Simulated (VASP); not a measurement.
# Al14SiO24 (a cell with a defect) in VASP: further runs, part 2 of 2

VASP 6.6.1. Earlier steps stand in the parts before.

## 4. Single point, PBE0

Contents of POSCAR:

```
Al14SiO24
1.0
    2.4039417600      1.3879164200      4.3742070900
   -4.8078835200      2.7758328500      8.7484141900
    0.0000000000     -5.5516656900      8.7484141900
Si Al O
1 14 24
Direct
    0.6557404500      0.3284956100      0.3394801300
    0.1479472600      0.0757855400      0.0722775900
    0.3549777700      0.1717316300      0.1742414700
    0.6443030600      0.3305535400      0.8161278200
    0.8432307900      0.4309558900      0.9269406700
    0.1480430900      0.0969972900      0.5583417600
    0.3558064100      0.1757515200      0.6724905900
    0.6519214000      0.8184904200      0.3257923800
    0.8504174100      0.9251666300      0.4274507300
    0.1170901900      0.5581588400      0.1049295800
    0.3412690400      0.6773803200      0.1751842900
    0.6515357700      0.8261004400      0.8211783600
    0.8636704100      0.9241452500      0.9216632100
    0.1856445200      0.5653089500      0.5667961000
    0.3547013500      0.6721737400      0.6835902600
    0.4456254100      0.0234169200      0.3769061600
    0.9381778100      0.1318145100      0.2764479100
    0.0451809500      0.3604418300      0.2234846100
    0.7499887900      0.2130956600      0.0346260300
    0.3076731100      0.2731658500      0.4589892300
    0.5570742400      0.4671204200      0.1314010800
    0.4480976100      0.0271362200      0.8755318600
    0.9448190200      0.1337928400      0.7665340700
    0.0548561700      0.3711832600      0.7265136000
    0.7525351500      0.2073134400      0.5307992600
    0.2492975600      0.2832099300      0.9629161300
    0.5249937500      0.4855795800      0.6366038100
    0.4324732000      0.5216111600      0.3716362200
    0.9483524200      0.6457504800      0.2584661300
    0.0577945100      0.8765285200      0.2257716800
    0.7476912700      0.7143227800      0.0365362900
    0.2507077300      0.7858669100      0.4629676400
    0.5557992200      0.9786180300      0.1181118000
    0.4339075500      0.5231556300      0.8921673200
    0.9301194200      0.6307920900      0.7803850200
    0.0569746300      0.8718622700      0.7258661100
    0.7575461600      0.7143447900      0.5355518800
    0.2548098400      0.7951775600      0.9603988800
    0.5568897900      0.9706277700      0.6234531000
```

Contents of INCAR.step1:

```
SYSTEM = Al14SiO24
ALGO     = Normal         ! electronic algorithm
EDIFF    = 1E-5           ! SCF threshold, eV
ENCUT    = 520            ! plane-wave cutoff, eV
GGA      = PE             ! functional
GGA_COMPAT= .FALSE.      
ISIF     = 2              ! what is computed and relaxed
ISMEAR   = -1             ! smearing method
LASPH    = .TRUE.         ! aspherical terms in the spheres
LCHARG   = .FALSE.        ! write CHGCAR
LREAL    = Auto         
LWAVE    = .TRUE.         ! write WAVECAR
NBANDS   = 120            ! bands
NELECT   = 192.0        
NELM     = 120            ! most SCF steps
PREC     = Accurate       ! precision mode
SIGMA    = 0.01           ! smearing width, eV
```

Contents of INCAR.step2:

```
SYSTEM = Al14SiO24
AEXX     = 0.25           ! exact-exchange fraction
ALGO     = Normal         ! electronic algorithm
EDIFF    = 1E-6           ! SCF threshold, eV
ENCUT    = 520            ! plane-wave cutoff, eV
GGA      = PE             ! functional
GGA_COMPAT= .FALSE.      
ISIF     = 2              ! what is computed and relaxed
ISMEAR   = -1             ! smearing method
ISTART   = 1            
LASPH    = .TRUE.         ! aspherical terms in the spheres
LCHARG   = .FALSE.        ! write CHGCAR
LHFCALC  = .TRUE.         ! exact exchange
LREAL    = Auto         
LWAVE    = .FALSE.        ! write WAVECAR
NBANDS   = 120            ! bands
NELECT   = 192.0        
NELM     = 120            ! most SCF steps
PREC     = Accurate       ! precision mode
PRECFOCK = Fast         
SIGMA    = 0.01           ! smearing width, eV
```

Contents of KPOINTS:

```
k-points
0
G
  1 1 1
  0 0 0
```

Launch:

```
$ cat potpaw_PBE.64/Si/POTCAR potpaw_PBE.64/Al/POTCAR potpaw_PBE.64/O/POTCAR > POTCAR
$ cp INCAR.step1 INCAR
$ mpirun -np 1 vasp_gam > vasp.out
$ cp INCAR.step2 INCAR
$ mpirun -np 1 vasp_gam > vasp.out
```

Run time: 7 min. Hardware: 1 thread of AMD EPYC 7R13 (Zen 3), shared host; peak memory 0.58 GiB.

It converged, with:

* Free energy: -354.7109 eV
* Largest force: 0.395 eV/Å

Forces on the atoms (eV/Å):
```
Si  -0.059 -0.031  0.105
Al   0.000 -0.010 -0.010
Al  -0.014 -0.011  0.015
Al  -0.008  0.051 -0.025
Al  -0.024  0.010 -0.004
Al  -0.064  0.029  0.018
Al   0.001  0.036 -0.023
Al   0.032 -0.033 -0.031
Al   0.035 -0.006 -0.013
Al  -0.022 -0.089 -0.001
Al   0.003 -0.058 -0.024
Al  -0.009 -0.006 -0.031
Al   0.028  0.036 -0.004
Al   0.049  0.032  0.019
Al   0.057  0.013 -0.033
O    0.028  0.023  0.013
O   -0.018  0.025  0.060
O   -0.024 -0.032 -0.223
O    0.002  0.005  0.007
O    0.335  0.019  0.209
O    0.015 -0.018  0.042
O    0.036 -0.002  0.005
O    0.053  0.029  0.018
O   -0.017 -0.045  0.000
O   -0.027  0.043 -0.195
O    0.007 -0.056  0.000
O   -0.231 -0.224  0.098
O    0.073  0.004 -0.189
O   -0.050  0.279  0.110
O   -0.051 -0.009  0.001
O   -0.011  0.023  0.008
O   -0.002  0.010 -0.001
O   -0.076 -0.004  0.001
O    0.069  0.023  0.008
O    0.006 -0.017  0.045
O   -0.013 -0.118 -0.018
O   -0.055  0.039  0.000
O   -0.019  0.018  0.021
O   -0.038  0.020  0.022
```

Levels at points of the mesh, in eV from the Fermi level:
```tsv
k point	band 94	band 95	band 96	band 97	band 98	band 99
(0.00, 0.00, 0.00)	-0.67	-0.33	-0.26	7.57	10.25	10.72
```

Caveat: the k points lie up to 1.22 Å⁻¹ apart, too coarse for converged energies, forces and pressures; the cell carries a net charge on a neutralising background, which shifts energy and pressure; the cell is charged against a uniform background, so pressure and absolute levels hang on convention; the PAW data sets were made with another functional, which shifts forces and pressure a little.

## 5. Single point, PBE0

Contents of POSCAR:

```
Al14SiO24
1.0
    2.4039417600      1.3879164200      4.3742070900
   -4.8078835200      2.7758328500      8.7484141900
    0.0000000000     -5.5516656900      8.7484141900
Si Al O
1 14 24
Direct
    0.8448489700      0.4117905300      0.4224388900
    0.1454277100      0.0675951200      0.0790269000
    0.3147347500      0.1843833900      0.1857832800
    0.6498378500      0.3237581200      0.8259583400
    0.8483841200      0.4253669700      0.9326891700
    0.1443807400      0.0786777000      0.5755214800
    0.3523708800      0.1929579900      0.6540273900
    0.6570421500      0.8242117400      0.3202792200
    0.8559185900      0.9350408700      0.4207008800
    0.1591553800      0.5760733300      0.0736719100
    0.3831888900      0.6462765200      0.1930432400
    0.6366259000      0.8295603400      0.8270153900
    0.8487421600      0.9300426200      0.9251085100
    0.1454604200      0.5768843000      0.5794510100
    0.3524459700      0.6788272500      0.6754061400
    0.4453941300      0.0246596400      0.3800288100
    0.9753326600      0.1146960900      0.2655143100
    0.0680415200      0.3795377300      0.2295086600
    0.7427850200      0.2156419800      0.0368240400
    0.1924359700      0.2923150500      0.4780619800
    0.5519435300      0.4927649600      0.1053840400
    0.4433590900      0.0252723400      0.8793123400
    0.9433913500      0.1277342200      0.7805178200
    0.0547529100      0.3742501200      0.7277767600
    0.7478465400      0.2203781100      0.5437832300
    0.2494665400      0.2883089500      0.9653224800
    0.5619640800      0.4748106200      0.6194167800
    0.4550623500      0.5276496300      0.3908291200
    0.9430898400      0.6198038500      0.2840561800
    0.0663781400      0.8589788900      0.2280273900
    0.7524942000      0.7146581400      0.0369175600
    0.2510679700      0.7882396700      0.4679423900
    0.5701558000      0.9708758400      0.1204185900
    0.4425251100      0.5254174000      0.8746523600
    0.9444360700      0.6330924300      0.7725424800
    0.0521903300      0.8756154700      0.7240629300
    0.7504045000      0.7164820900      0.5380777100
    0.2455774300      0.7908309900      0.9559481200
    0.5553739900      0.9846971400      0.6174518200
```

Contents of INCAR.step1:

```
  PREC = Accurate
  ENCUT = 520
  EDIFF = 1E-5
  ISMEAR = -1
  SIGMA = 0.01
  LREAL = Auto
  LASPH = T
  NELM = 120
  ALGO = Normal
  ISIF = 2
  LWAVE = T
  LCHARG = F
  NBANDS = 120
  GGA = PE
  NELECT = 192.0
  GGA_COMPAT = F
```

Contents of INCAR.step2:

```
  PREC = Accurate
  ENCUT = 520
  EDIFF = 1E-6
  ISMEAR = -1
  SIGMA = 0.01
  LREAL = Auto
  LASPH = T
  NELM = 120
  ALGO = Normal
  ISIF = 2
  LWAVE = F
  LCHARG = F
  GGA = PE
  LHFCALC = T
  AEXX = 0.25
  PRECFOCK = Fast
  NBANDS = 120
  ISTART = 1
  NELECT = 192.0
  GGA_COMPAT = F
```

Contents of KPOINTS:

```
Automatic mesh
0
Gamma
  1 1 1
```

Potentials or basis: VASP PAW PBE potentials, release 64 (Si, Al, O).

Launch:

```
$ cat potpaw_PBE.64/Si/POTCAR potpaw_PBE.64/Al/POTCAR potpaw_PBE.64/O/POTCAR > POTCAR
$ cp INCAR.step1 INCAR
$ mpirun -np 1 vasp_gam > vasp.out
$ cp INCAR.step2 INCAR
$ mpirun -np 1 vasp_gam > vasp.out
```

OUTCAR:

```text
PREC = Accurate
   ENCUT = 520
   EDIFF = 1E-6
   ISMEAR = -1
   LREAL = Auto
   LASPH = T
   NELM = 120
   ISIF = 2
   GGA = PE
   LHFCALC = T
   AEXX = 0.25
   PRECFOCK = Fast
   ISTART = 1
   NELECT = 192.0

 ion  position               nearest neighbor table
   1  0.845  0.412  0.422-  20 1.71  18 1.77  28 1.78  25 1.83  27 1.94  29 1.96   6 2.70  10 2.84
                            14 2.85  11 3.25
   2  0.145  0.068  0.079-  17 1.84  22 1.87  19 1.88  30 1.93  33 2.03  26 2.13   3 2.70   9 2.73
                            13 2.81   5 2.86
   3  0.315  0.184  0.186-  18 1.84  17 1.85  16 1.93  19 1.94  26 2.04  33 2.11   2 2.70   4 2.89
                             8 2.89   6 3.21  10 3.23
   4  0.650  0.324  0.826-  26 1.84  23 1.85  27 1.93  34 1.95  24 1.98  19 2.01   5 2.69   7 2.83
                            15 2.84   3 2.89  13 3.23   5 3.27
   5  0.848  0.425  0.933-  21 1.77  26 1.83  35 1.96  24 2.00  34 2.03  19 2.05   4 2.69  10 2.76
                            14 2.83   2 2.86   4 3.27  12 3.29
   6  0.144  0.079  0.576-  25 1.81  16 1.88  36 1.91  20 1.94  39 1.97  23 1.99   7 2.60   1 2.70
                            13 2.80   9 2.85   3 3.21   7 3.27  15 3.27
   7  0.352  0.193  0.654-  25 1.79  24 1.87  20 1.92  39 1.95  23 2.03  22 2.10   6 2.60   4 2.83
                            12 2.93  14 3.19   6 3.27
   8  0.657  0.824  0.320-  32 1.87  33 1.87  29 1.88  30 1.93  16 2.00  37 2.08   9 2.72  15 2.84
                             3 2.89  11 2.92  13 3.23   9 3.26
   9  0.856  0.935  0.421-  17 1.79  32 1.87  39 1.87  16 1.97  30 2.03  37 2.10   8 2.72   2 2.73
[... 23 lines left out ...]
  26  0.249  0.288  0.965-   5 1.83   4 1.84   3 2.04   2 2.13
  27  0.562  0.475  0.619-   4 1.93   1 1.94  14 1.97  15 2.01
  28  0.455  0.528  0.391-   1 1.78  14 1.81  11 1.82
  29  0.943  0.620  0.284-   8 1.88   1 1.96  10 1.99  11 2.03
  30  0.066  0.859  0.228-   8 1.93   2 1.93  11 1.95   9 2.03
  31  0.752  0.715  0.037-  10 1.87  11 1.87  12 2.06  13 2.06
  32  0.251  0.788  0.468-   8 1.87   9 1.87  15 2.00  14 2.05
  33  0.570  0.971  0.120-  13 1.82   8 1.87   2 2.03   3 2.11
  34  0.443  0.525  0.875-  15 1.88  10 1.89   4 1.95   5 2.03
  35  0.944  0.633  0.773-  12 1.90  14 1.92   5 1.96  15 1.97
  36  0.052  0.876  0.724-  15 1.87   6 1.91  13 1.98  12 1.99
  37  0.750  0.716  0.538-  15 1.84  14 1.84   8 2.08   9 2.10
[... 228 lines left out ...]
   LEPSILON=     F    determine dielectric tensor
   LRPA    =     F    only Hartree local field effects (RPA)
 non-spin polarized calculation
  energy-cutoff  :      520.00
  volume of cell :      350.27
 maximum number of plane-waves:      4692
 NGX is ok and might be reduce to    40
  NGX = 20; NGY = 40; NGZ = 40

 number of electron     192.0000008 magnetization

 Free energy of the ion-electron system (eV)
  ---------------------------------------------------
  ext. energy  EPLUGINS =         0.00000000
  ---------------------------------------------------
  free energy    TOTEN  =      -354.71125283 eV

  energy without entropy =     -354.71125283  energy(sigma->0) =     -354.71125283

 E-fermi :   4.5293     XC(G=0):  -8.9706

 val. band max:        4.2598264824   @ k =   0.0000   0.0000   0.0000
 cond. band min:      12.0899210879   @ k =   0.0000   0.0000   0.0000
 fundamental gap:      7.8300946055
 Fermi energy:         4.5293129059

 k-point     1 :       0.0000    0.0000    0.0000
  band No.  band energies     occupation
      1     -17.1519      2.00000
      2     -16.1397      2.00000
      3     -16.0040      2.00000
      4     -15.9536      2.00000
      5     -15.8265      2.00000
      6     -15.7258      2.00000
[... 100 lines left out ...]
    107      15.9636      0.00000
    108      16.1172      0.00000
 [bands above 108 left out]

------------------------ aborting loop because EDIFF is reached ----------------------------------------

  FORCE on cell =-STRESS in cart. coord.  units (eV):
  Direction    XX          YY          ZZ          XY          YZ          ZX
  --------------------------------------------------------------------------------------
  -------------------------------------------------------------------------------------
  Total       -2.0979933      5.5027315      8.5367802     -4.5546204     -2.1953120      0.2515247
  in kB       -9.5965877     25.1704552     39.0487235    -20.8336290    -10.0417405      1.1505181
  external PRESSURE =      18.2075303 kB  Pullay stress =       0.0000000 kB

 VOLUME and BASIS-vectors are now :
 -----------------------------------------------------------------------------
  energy-cutoff  :      520.00
  volume of cell :      350.27
      direct lattice vectors                 reciprocal lattice vectors
     2.403941760  1.387916420  4.374207090     0.207991728  0.120084080  0.076204287
    -4.807883520  2.775832850  8.748414190    -0.103995864  0.060042040  0.038102144
     0.000000000 -5.551665690  8.748414190    -0.000000000 -0.120084080  0.038102144

 POSITION                                       TOTAL-FORCE (eV/Angst)
 -----------------------------------------------------------------------------------
      0.05113     -0.02960     10.99373         0.050637      0.012210     -0.103760
      0.02461     -0.04926      1.91884        -0.031383     -0.036020      0.036180
     -0.12989     -0.08276      4.61509        -0.048524     -0.028308     -0.014586
      0.00558     -2.78483     12.90072        -0.012327     -0.032128      0.015663
     -0.00565     -2.81974     15.59185         0.007870     -0.040184      0.033028
     -0.03119     -2.77632      6.35476        -0.033243      0.024556      0.019138
[... 31 lines left out ...]
     -3.21187     -2.77105     16.35575        -0.012818      0.011953     -0.033854
     -3.39922      0.07628     16.44558        -0.045877     -0.019513     -0.029456
 -----------------------------------------------------------------------------------
    total drift:                               -0.000069     -0.007705      0.004805

  FREE ENERGIE OF THE ION-ELECTRON SYSTEM (eV)
  ---------------------------------------------------
  free  energy   TOTEN  =      -354.7112528293 eV

  energy  without entropy=     -354.7112528293  energy(sigma->0) =     -354.71125283
```

OUTCAR.step1:

```text
PREC = Accurate
   ENCUT = 520
   EDIFF = 1E-5
   ISMEAR = -1
   LREAL = Auto
[... 442 lines left out ...]
     -0.00565     -2.81974     15.59185         0.014962     -0.007088      0.012157
     -0.03119     -2.77632      6.35476         0.013807      0.005522     -0.017979
[... 31 lines left out ...]
     -3.21187     -2.77105     16.35575         0.004501     -0.000043      0.003494
     -3.39922      0.07628     16.44558         0.012800     -0.005367     -0.004166
 -----------------------------------------------------------------------------------
    total drift:                                0.000776     -0.006265      0.006217

  FREE ENERGIE OF THE ION-ELECTRON SYSTEM (eV)
  ---------------------------------------------------
  free  energy   TOTEN  =      -273.0879195681 eV

  energy  without entropy=     -273.0879195681  energy(sigma->0) =     -273.08791957
```

Run time: 6.8 min. Hardware: 1 thread of AMD EPYC 7R13 (Zen 3), shared host; peak memory 0.58 GiB.

Results:

```yaml
Free_energy: -354.7113 eV
Largest_force: 0.388 eV/Å
```

Forces on the atoms (eV/Å):
```
Si   0.051  0.012 -0.104
Al  -0.031 -0.036  0.036
Al  -0.049 -0.028 -0.015
Al  -0.012 -0.032  0.016
Al   0.008 -0.040  0.033
Al  -0.033  0.025  0.019
Al   0.004  0.059 -0.022
Al  -0.001  0.028  0.008
Al  -0.043  0.046  0.032
Al   0.046 -0.036  0.020
Al   0.093 -0.025 -0.002
Al  -0.040 -0.005  0.007
Al   0.009  0.003  0.024
Al   0.011 -0.001 -0.011
Al   0.003 -0.005  0.009
O    0.050 -0.007  0.010
O    0.314  0.060 -0.116
O   -0.048 -0.057  0.188
O   -0.009  0.067 -0.005
O   -0.175 -0.275 -0.210
O   -0.219  0.176 -0.104
O    0.099 -0.053  0.032
O   -0.006  0.040 -0.022
O   -0.035 -0.015 -0.017
O   -0.021  0.055  0.204
O    0.004  0.009  0.002
O   -0.008  0.031 -0.060
O    0.045  0.026  0.212
O    0.019 -0.022 -0.043
O   -0.058 -0.045 -0.005
O   -0.008  0.028  0.001
O    0.036 -0.033 -0.002
O    0.016 -0.009 -0.049
O    0.033  0.038 -0.002
O    0.040  0.061  0.002
O   -0.013 -0.034 -0.003
O   -0.010  0.002 -0.003
O   -0.013  0.012 -0.034
O   -0.046 -0.020 -0.029
```

Caveat: the k points lie up to 1.22 Å⁻¹ apart, too coarse for converged energies, forces and pressures; the cell carries a net charge on a neutralising background, which shifts energy and pressure; the cell is charged against a uniform background, so pressure and absolute levels hang on convention; the PAW data sets were made with another functional, which shifts forces and pressure a little.
